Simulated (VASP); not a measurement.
A run of VASP 6.6.1:

The input INCAR:

```
SYSTEM = KBr
GGA      = PE             ! functional
PREC     = Accurate       ! precision mode
ENCUT    = 260            ! plane-wave cutoff, eV
EDIFF    = 1E-7           ! SCF threshold, eV
ALGO     = Normal         ! electronic algorithm
LREAL    = .False.        ! projectors in reciprocal space
LASPH    = .True.         ! aspherical terms in the spheres
ISMEAR   = 0              ! smearing method
SIGMA    = 0.03           ! smearing width, eV
ISYM     = 0            
LWAVE    = .False.        ! write WAVECAR
LCHARG   = .False.        ! write CHGCAR
IBRION   = 0              ! ionic algorithm
SMASS    = -2           
POTIM    = 1              ! step
NSW      = 9              ! ionic steps
NELMIN   = 4            
KPAR     = 2
```

Contents of KPOINTS:

```
Automatic mesh
0
Gamma
  6 6 6
  0 0 0
```

File POSCAR:

```
KBr
1.0
    4.0434990000      0.0000000000      0.0000000000
    0.0000000000      4.0434990000      0.0000000000
    0.0000000000      0.0000000000      4.0434990000
Br K
1 1
Direct
    0.4739986943      0.5000000000      0.5000000000
    0.0531380733      0.0000000000      0.0000000000

    0.0262840634   0.0000000000   0.0000000000
   -0.0537159366   0.0000000000   0.0000000000
```

Potentials or basis: VASP PAW PBE potentials, release 64 (Br, K_sv).

Run with:

```bash
$ cat potpaw_PBE.64/Br/POTCAR potpaw_PBE.64/K_sv/POTCAR > POTCAR
$ mpirun -np 2 vasp_std > vasp.out
```

Hardware: 2 MPI ranks on Intel(R) Xeon(R) 6975P-C (Granite Rapids), with other jobs on the host.

**Question.** How long does it take, and how much memory?

**Answer.** Run time: 30 s on 2 MPI ranks on Intel(R) Xeon(R) 6975P-C (Granite Rapids), with other jobs on the host, peak memory 0.18 GiB a rank. Counts: scf iterations 66, k points 112, ion steps 9.
